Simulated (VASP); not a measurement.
Level of theory: PBE GGA with D3 dispersion (Becke-Johnson damping), VASP's PBE PAW potentials (set 64) (plane waves; VASP 6.6.1). For the first row: Run with 520 eV cut-off, 9×9×9 Γ-centred mesh, Gaussian smearing of 0.050 eV, potentials K_sv F.

```json
[
 {"system": "KF (rock salt)", "energy (eV/atom)": "-4.3034"},
 {"system": "K atom", "energy (eV/atom)": "-0.1932"},
 {"system": "F atom", "energy (eV/atom)": "-0.6870"}
]
```

Atoms are spin-polarised in a large box without symmetry, with the spin fixed by Hund's rule, and may not be in the lowest state of each functional; no zero-point energy is added.

**Question.** What is the cohesive energy per atom of KF?

**Answer.** The references average (1×(-0.1932) + 1×(-0.6870))/2 = -0.4401 eV, so the cohesive energy is -0.4401 − (-4.3034) = 3.863 eV/atom. Measured: 3.850 eV/atom at 0 K (as given by Klaus Doll et al., Physical review. B, Condensed matter (1997), arXiv:cond-mat/9707218; zero-point energy (Debye) added).
